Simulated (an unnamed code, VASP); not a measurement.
# Cross-check of MoSe2 between VASP and the unnamed code

One calculation is typed for both programs; each brings its own data sets. How far apart do they land? Of the first pair: The structure shown is the start of the unnamed-code relaxation below; VASP solves that cell, so the two are compared at the walk's first step.

Program: the unnamed code. Level of theory: plane waves, with VASP 6.6.1 beside it; PBE with D3(BJ). Results are calculated unless marked as measured.

## (1) The starting structure

The cell holds 6 atoms: 4 Se and 2 Mo. Its edges and angles: a = 3.288 Å, b = 3.288 Å, c = 25.675 Å, α = 90.0°, β = 90.0°, γ = 120.0°. It derives from MoSe2. Vacuum lies along c.

## (2) the unnamed code: relaxation, PBE with D3(BJ)

The unnamed code runs on its default PAW (the set named soft_2) files.

The two programs are compared at the cell with which this relaxation starts, whose forces are those of its first step.

input.yaml

```yaml
crystal:
  lattice:
    - [3.288, 0.0, 0.0]
    - [-1.644, 2.847491528, 0.0]
    - [0.0, 0.0, 25.675]
  atoms:
    - { symbol: Se, position: [0.333333333, 0.666666667, 0.688412853] }
    - { symbol: Mo, position: [0.666666667, 0.333333333, 0.625608569] }
    - { symbol: Se, position: [0.333333333, 0.666666667, 0.562804284] }
    - { symbol: Se, position: [0.666666667, 0.333333333, 0.437195716] }
    - { symbol: Mo, position: [0.333333333, 0.666666667, 0.374391431] }
    - { symbol: Se, position: [0.666666667, 0.333333333, 0.311587147] }
kpoints:
  mp_grid: { grid: [12, 12, 1] }
scf:
  occupations: { method: fermi_dirac, width: 0.02 }
  n_extra_bands: 8
hamiltonian:
  xc: pbe
  pseudopotentials: { kind: paw }
  dispersion: d3bj
output:
  forces: true
  write_potential: true
  volumetric_format: []
relax:
  f_tol: 0.01
  max_steps: 40
  cell: { fix: [c, alpha, beta] }
```

The run is started by

```bash
> dft run input.yaml --threads 4 --pin off --max-ram 8192MiB --backend cpu --events-out ev --progress --plain --runs-dir out
```

Numbers of over 12 decimals in the logs are rounded to 6 here.

Output:

```text
scf.n_extra_bands = 8 over 46 filled bands (N_el = 92.0): the run solves 54 bands
Engine: dft, aarch64-unknown-linux-gnu
Pseudopotentials: kind: paw
Pseudopotential: Se, paw, valence charge 16, recommended cutoff 420 eV (normal), Se.paw
Pseudopotential: Mo, paw, valence charge 14, recommended cutoff 420 eV (normal), Mo.paw
Functional definition: PBE
  parameter kappa = 0.804
  parameter beta = 0.066725
  exchange = pbe_x(kappa = kappa, mu = beta*pi^2/3)
  correlation = pbe_c(beta = beta)
Crystal: 6 atoms, lattice volume = 240.384 Å³
Basis set: ecut = 420 eV, 4765 PW (Γ), exchange–correlation on 48×48×360 points (8 copies of the dense FFT grid, shifted against one another)
Bands: 54, of which v1, the nominal top of the filled ones, is band 46 counted from 1 (45 counted from 0)
Symmetry: 12 space group operations
Space group: P-3m1 (ITA 164), of the structure as read, at distance tolerance 6.2e-5 Å
k-points: 19 of 144
Non-local potential: Se, projectors of the file, l = 0: 2, l = 1: 2, l = 2: 3, l = 3: 1
Non-local potential: Mo, projectors of the file, l = 0: 3, l = 1: 2, l = 2: 2, l = 3: 1
PAW form: soft (Blöchl's): semilocal exchange-correlation on the pseudo side does not see the compensation charge
PAW one-centre angular grid: Se, 590 points (default); XC on 64 Gauss nodes
PAW one-centre angular grid: Mo, 590 points (default); XC on 64 Gauss nodes
Initial density: superposition of atomic densities (neutral atoms: chi_scale 0, normalization atom), corrected by the library's trained network
Initial wavefunctions: pseudopotential atomic-orbital guess
Functional: x = pbe(κ = 0.804, μ = 0.219515), c = pbe(β = 0.066725)
SCF iter   1: F=—  HF=-31794.702067 eV  |F-HF|=—  |Δ(HF+E_count)|=         —  Δρ=3.86e-3  dr2=1.31e-1  ethr=1.77e-3  ⟨swp⟩=10.4  Hψ=4257  notcnv=0
preconditioner: auto → Resta (q_TF=auto, 2.325 Å⁻¹)  ε∞=4.3  [insulator: Δε(μ)=1.019 eV  Ē_g=7.951 eV  σ=0.020 eV  W_gap=1.00  n_scr=48 (ndim 8)  ℏωp=14.4 eV  f_vac=0.503  D(μ)=0.00/eV (n_scr^D=0)  ε∞_Penn≈4.3  vacuum switching on, ρ_ref=4.6e-3 e/Å³]
SCF iter   2: F=—  HF=-31794.702275 eV  |F-HF|=—  |Δ(HF+E_count)|=   2.08e-4  Δρ=2.44e-3  dr2=4.11e-2  ethr=1.43e-4  ⟨swp⟩=2.9  Hψ=1572  notcnv=0  defer=51
SCF iter   3: F=—  HF=-31794.700179 eV  |F-HF|=—  |Δ(HF+E_count)|=   2.10e-3  Δρ=1.53e-3  dr2=1.83e-3  ethr=4.46e-5  ⟨swp⟩=2.1  Hψ=1326  notcnv=0  defer=51
SCF iter   4: F=—  HF=-31794.702869 eV  |F-HF|=—  |Δ(HF+E_count)|=   2.69e-3  Δρ=2.12e-4  dr2=2.23e-4  ethr=1.99e-6  ⟨swp⟩=3.6  Hψ=2037  notcnv=0  defer=51
SCF iter   5: F=—  HF=-31794.702872 eV  |F-HF|=—  |Δ(HF+E_count)|=   2.93e-6  Δρ=5.60e-5  dr2=1.67e-5  ethr=2.42e-7  ⟨swp⟩=2.2  Hψ=1730  notcnv=0  defer=51
SCF iter   6: F=—  HF=-31794.702754 eV  |F-HF|=—  |Δ(HF+E_count)|=   1.18e-4  Δρ=6.50e-5  dr2=2.73e-5  ethr=1.82e-8  ⟨swp⟩=2.7  Hψ=1941  notcnv=0  defer=51
SCF iter   7: F=—  HF=-31794.702751 eV  |F-HF|=—  |Δ(HF+E_count)|=   3.30e-6  Δρ=1.04e-5  dr2=2.20e-6  ethr=1.82e-8  ⟨swp⟩=2.0  Hψ=1198  notcnv=0  defer=51
SCF iter   8: F=—  HF=-31794.702751 eV  |F-HF|=—  |Δ(HF+E_count)|=   7.25e-8  Δρ=3.83e-6  dr2=1.64e-7  ethr=2.39e-9  ⟨swp⟩=2.0  Hψ=1129  notcnv=0  defer=51
SCF iter   9: F=-31794.702751 eV  HF=-31794.702751 eV  |F-HF|=9.24e-10  |Δ(HF+E_count)|=   2.47e-8  Δρ=6.01e-7  dr2=1.34e-9  ethr=1.09e-10  ⟨swp⟩=10.1  Hψ=7088  notcnv=0
SCF 1 converged in 9 iterations: F = -31794.702751 eV  dr2 = 1.34e-9
  greatest PAW one-centre occupation: 1.000 electrons in one spin orbital (limit 2), on the Se atom at site 3 (counted from 0), in its partial waves of l = 2
relax step   1: F+E_penalty+E_count = -31794.70275105 eV  Δ(F+E_penalty+E_count) = +0.000e0 eV  max|allowed force component| = 1.117e0 eV/Å  Δτ_max = 0.0000 Å  P = +2.355 GPa  Ω = 240.384 Å³  fix = [c, alpha, beta]  reactions: c +4.322 GPa  (9 SCF iters, dr2 threshold 1.00e-7 eV, accepted)
[...]
relax step   5: F+E_penalty+E_count = -31794.83372953 eV  Δ(F+E_penalty+E_count) = -1.097e-3 eV  max|allowed force component| = 9.947e-4 eV/Å  Δτ_max = 0.0326 Å  P = -0.021 GPa  Ω = 239.261 Å³  energy of the carried Pulay correction = +7.906e-5 eV  fix = [c, alpha, beta]  reactions: c -0.016 GPa  (8 SCF iters, dr2 threshold 8.81e-8 eV, accepted)
[...]
relax step   6: F+E_penalty+E_count = -31794.83365553 eV  Δ(F+E_penalty+E_count) = +7.400e-5 eV  max|allowed force component| = 9.956e-4 eV/Å  Δτ_max = 0.0000 Å  P = -0.021 GPa  Ω = 239.261 Å³  fix = [c, alpha, beta]  reactions: c -0.016 GPa  stress off target by 2.41e-2 GPa on what of the cell is left free  SCF on the basis re-selected at this cell (its energy is not comparable with the rows above)  (7 SCF iters)
basis re-selected at this cell: Δ(F+E_penalty+E_count) = +7.400e-5 eV, ΔP = -0.000 GPa vs the last step (what re-selecting the basis moved, of the pressure what is left beyond the Pulay correction that the steps carried, after the strain that the cell walked since its last selection, with what the two solves' SCF thresholds leave and, on support functions, any second-order correction that the steps lacked; it is no m [...]
SCF converged after 7 iterations
Free energy (F): -31794.833656 eV
Harris-Foulkes:  -31794.833656 eV  (|F-HF|=9.82e-11)
Internal energy: -31794.833656 eV  (E = F + TS)
E sigma→0 (E₀):  -31794.833656 eV
Fermi energy:    4.280005 eV
--- Per-component energies (eV) ---
  E_band       = -2415.386635
  E_kinetic    = 1359.758414
  E_local      = -109044.564961  (includes V_loc(G=0)·N_el)
  E_nonlocal   = -2095.840326
  E_hartree    = 53816.017680
  E_xc         = -786.036903
  E_vxc        = -853.792154  (∫ρ·V_xc dr)
  E_paw        = -14048.302476  (= ΣΔE_a)
  E_vpaw       = 587.018635  (= ΣTr[D̂ρ^β])
  E_aug_tail   = -0.002291  (compensation charges beyond the density's cutoff)
  E_ewald      = 39006.601205
  E_disp       = -2.463998  (pairwise vdW)
  E_smearing   = -0.000000  (= −TS)
  E_closure    = -0.000000  (closes the sum)
  Σ components = -31794.833656   (vs F -31794.833656, Δ=0.00e0)
--- Forces (eV/Å), atoms counted from 1 ---
  atom   1  Se     0.00000000     0.00000000    -0.00033561
  atom   2  Mo     0.00000000    -0.00000000    -0.00099561
  atom   3  Se    -0.00000000     0.00000000     0.00077957
  atom   4  Se    -0.00000000    -0.00000000    -0.00077957
  atom   5  Mo     0.00000000     0.00000000     0.00099561
  atom   6  Se     0.00000000    -0.00000000     0.00033561
  max |Σ_I F_I| component: 4.63e-18 eV/Å
--- Stress (GPa, compression-positive) ---
       -0.024104      -0.000000       0.000000
       -0.000000      -0.024104       0.000000
       -0.000000       0.000000      -0.016091
  P = ⅓ Tr σ = -0.0214 GPa (-0.214 kbar)
--- Band table (eV; the first three rows and the last of 19) ---
  k-point 0: bands = [... 42 lower, 2.4018, 2.4018, 2.9743, 3.7377, 6.3706, 6.3706, 6.4275, 6.4275, ... 4 higher]
  k-point 1: bands = [... 42 lower, 2.4151, 2.6389, 2.9807, 3.6222, 6.1392, 6.1445, 6.2201, 6.2845, ... 4 higher]
  k-point 2: bands = [... 42 lower, 2.2853, 2.6281, 2.8991, 3.1970, 5.5037, 5.7081, 5.8317, 6.0483, ... 4 higher]
  k-point 18: bands = [... 42 lower, 1.3562, 1.3562, 3.4212, 3.5430, 5.0547, 5.0547, 5.7094, 6.2971, ... 4 higher]
--- Relaxed structure (5 steps of the walk, 4 accepted, 1 SCFs on fresh bases) ---
  F+E_penalty+E_count = -31794.83365553 eV   max|allowed force component| = 9.956e-4 eV/Å   (the final SCF, on the basis selected at the relaxed cell)
  cell:  # Å, volume = 239.2613 Å³
    - [3.280316, 0, 0]
    - [-1.640158, 2.840837, 0]
    - [0, 0, 25.675]
  atoms:
    - { symbol: Se, position: [0.333333, 0.666667, 0.689431] }
    - { symbol: Mo, position: [0.666667, 0.333333, 0.624204] }
    - { symbol: Se, position: [0.333333, 0.666667, 0.558987] }
    - { symbol: Se, position: [0.666667, 0.333333, 0.441013] }
    - { symbol: Mo, position: [0.333333, 0.666667, 0.375796] }
    - { symbol: Se, position: [0.666667, 0.333333, 0.310569] }
```

The job ended after 22 s (4 threads of Arm Neoverse V1, shared host; peak memory 0.77 GiB).

## (3) VASP: single point, PBE with D3(BJ), start cell, pair 1

The same cell, functional, mesh and smearing now go to VASP, with its own data sets.

Lines of VASP's logs that name or quote its potential files are left out.

INCAR

```
SYSTEM = MoSe2
PREC = Accurate
ENCUT = 400
EDIFF = 1E-06
NELM = 120
ISMEAR = -1
SIGMA = 0.02
LREAL = .FALSE.
ALGO = Normal
GGA = PE
IVDW = 12
NBANDS = 32
LASPH = .TRUE.
LORBIT = 11
LWAVE = .FALSE.
LCHARG = .FALSE.
ISIF = 2
GGA_COMPAT = .FALSE.
EFERMI = MIDGAP
KPAR = 2
```

POSCAR

```
MoSe2
1.0
    3.2880000000      0.0000000000      0.0000000000
   -1.6440000000      2.8474920000      0.0000000000
    0.0000000000      0.0000000000     25.6750000000
Se Mo
4 2
Direct
    0.3333333333      0.6666666667      0.6884128530
    0.3333333333      0.6666666667      0.5628042843
    0.6666666667      0.3333333333      0.4371957157
    0.6666666667      0.3333333333      0.3115871470
    0.6666666667      0.3333333333      0.6256085686
    0.3333333333      0.6666666667      0.3743914314
```

KPOINTS

```
Automatic mesh
0
Gamma
12 12 1
0 0 0
```

Potentials, in the order of the species: Se and Mo_sv (PBE family, release 64).

The run is started by

```bash
> mpirun -np 2 vasp_std
```

Output:

```text
[banner, memory and clock lines left out]
running    2 mpi-ranks, on    1 nodes
 distrk:  each k-point on    1 cores,    2 groups
 distr:  one band on    1 cores,    1 groups

 POSCAR found type information on POSCAR SeMo
 POSCAR found :  2 types and       6 ions
 LDA part: xc-table for (Slater+PW92), standard interpolation
 POSCAR, INCAR and KPOINTS ok, starting setup
 FFT: planning ... GRIDC
 FFT: planning ... GRID_SOFT
 FFT: planning ... GRID
 WAVECAR not read
 entering main loop
       N       E                     dE             d eps       ncg     rms          rms(c)
DAV:   1     0.365151319311E+03    0.36515E+03   -0.24746E+04  1568   0.112E+03
DAV:   2    -0.163338597129E+02   -0.38149E+03   -0.37236E+03  1536   0.296E+02
DAV:   3    -0.409574567574E+02   -0.24624E+02   -0.24331E+02  1536   0.673E+01
DAV:   4    -0.416158247011E+02   -0.65837E+00   -0.65402E+00  1536   0.110E+01
DAV:   5    -0.416361498557E+02   -0.20325E-01   -0.20295E-01  1568   0.167E+00    0.272E+01
DAV:   6    -0.403692853897E+02    0.12669E+01   -0.12499E+01  1312   0.192E+01    0.792E+00
DAV:   7    -0.401291950086E+02    0.24009E+00   -0.76586E+00  1352   0.136E+01    0.719E+00
DAV:   8    -0.397572928842E+02    0.37190E+00   -0.13813E+00  1528   0.647E+00    0.164E+00
DAV:   9    -0.397607194009E+02   -0.34265E-02   -0.12469E-01  1600   0.168E+00    0.992E-01
DAV:  10    -0.397554351985E+02    0.52842E-02   -0.24679E-02  1560   0.954E-01    0.134E-01
DAV:  11    -0.397552235538E+02    0.21164E-03   -0.10302E-03  1520   0.170E-01    0.483E-02
DAV:  12    -0.397550620909E+02    0.16146E-03   -0.24905E-04  1456   0.716E-02    0.263E-02
DAV:  13    -0.397550208195E+02    0.41271E-04   -0.30042E-04  1472   0.719E-02    0.248E-02
DAV:  14    -0.397551364004E+02   -0.11558E-03   -0.41516E-05  1504   0.323E-02    0.684E-03
DAV:  15    -0.397552123959E+02   -0.75996E-04   -0.24325E-05  1280   0.184E-02    0.133E-02
DAV:  16    -0.397552336960E+02   -0.21300E-04   -0.76177E-06  1288   0.124E-02    0.483E-03
DAV:  17    -0.397552654690E+02   -0.31773E-04   -0.36719E-06  1088   0.600E-03    0.309E-03
DAV:  18    -0.397552805765E+02   -0.15108E-04   -0.28640E-06  1040   0.456E-03    0.202E-03
DAV:  19    -0.397553011315E+02   -0.20555E-04   -0.88546E-07   976   0.237E-03    0.796E-04
DAV:  20    -0.397553156277E+02   -0.14496E-04   -0.54806E-07   928   0.140E-03    0.629E-04
DAV:  21    -0.397553266006E+02   -0.10973E-04   -0.82796E-07  1016   0.179E-03    0.540E-04
DAV:  22    -0.397553290754E+02   -0.24748E-05   -0.13922E-07   880   0.871E-04    0.208E-04
DAV:  23    -0.397553296609E+02   -0.58548E-06   -0.37950E-08   792   0.388E-04
   1 F= -.42206512E+02 E0= -.42206512E+02  d E =-.158067E-12
```

Hardware: 2 MPI ranks of AMD EPYC 9R45 (Zen 5), shared host.

(Part 1 of 2 ends here.)

[Lines on the potential files, build, host, timing and source positions are cut from VASP's logs without a mark.]

[Logs are printed without paths, hosts, clocks, repeated set-up lines and the standing remarks that a program may print on its own settings, such as how far it seeks lower states.]

[Hosts, paths, dates, database ids (printed as entryN), source tags and the programs' standing remarks are cut or masked in the printed files.]

[VASP runs that did not converge can be left out without a line of their own.]
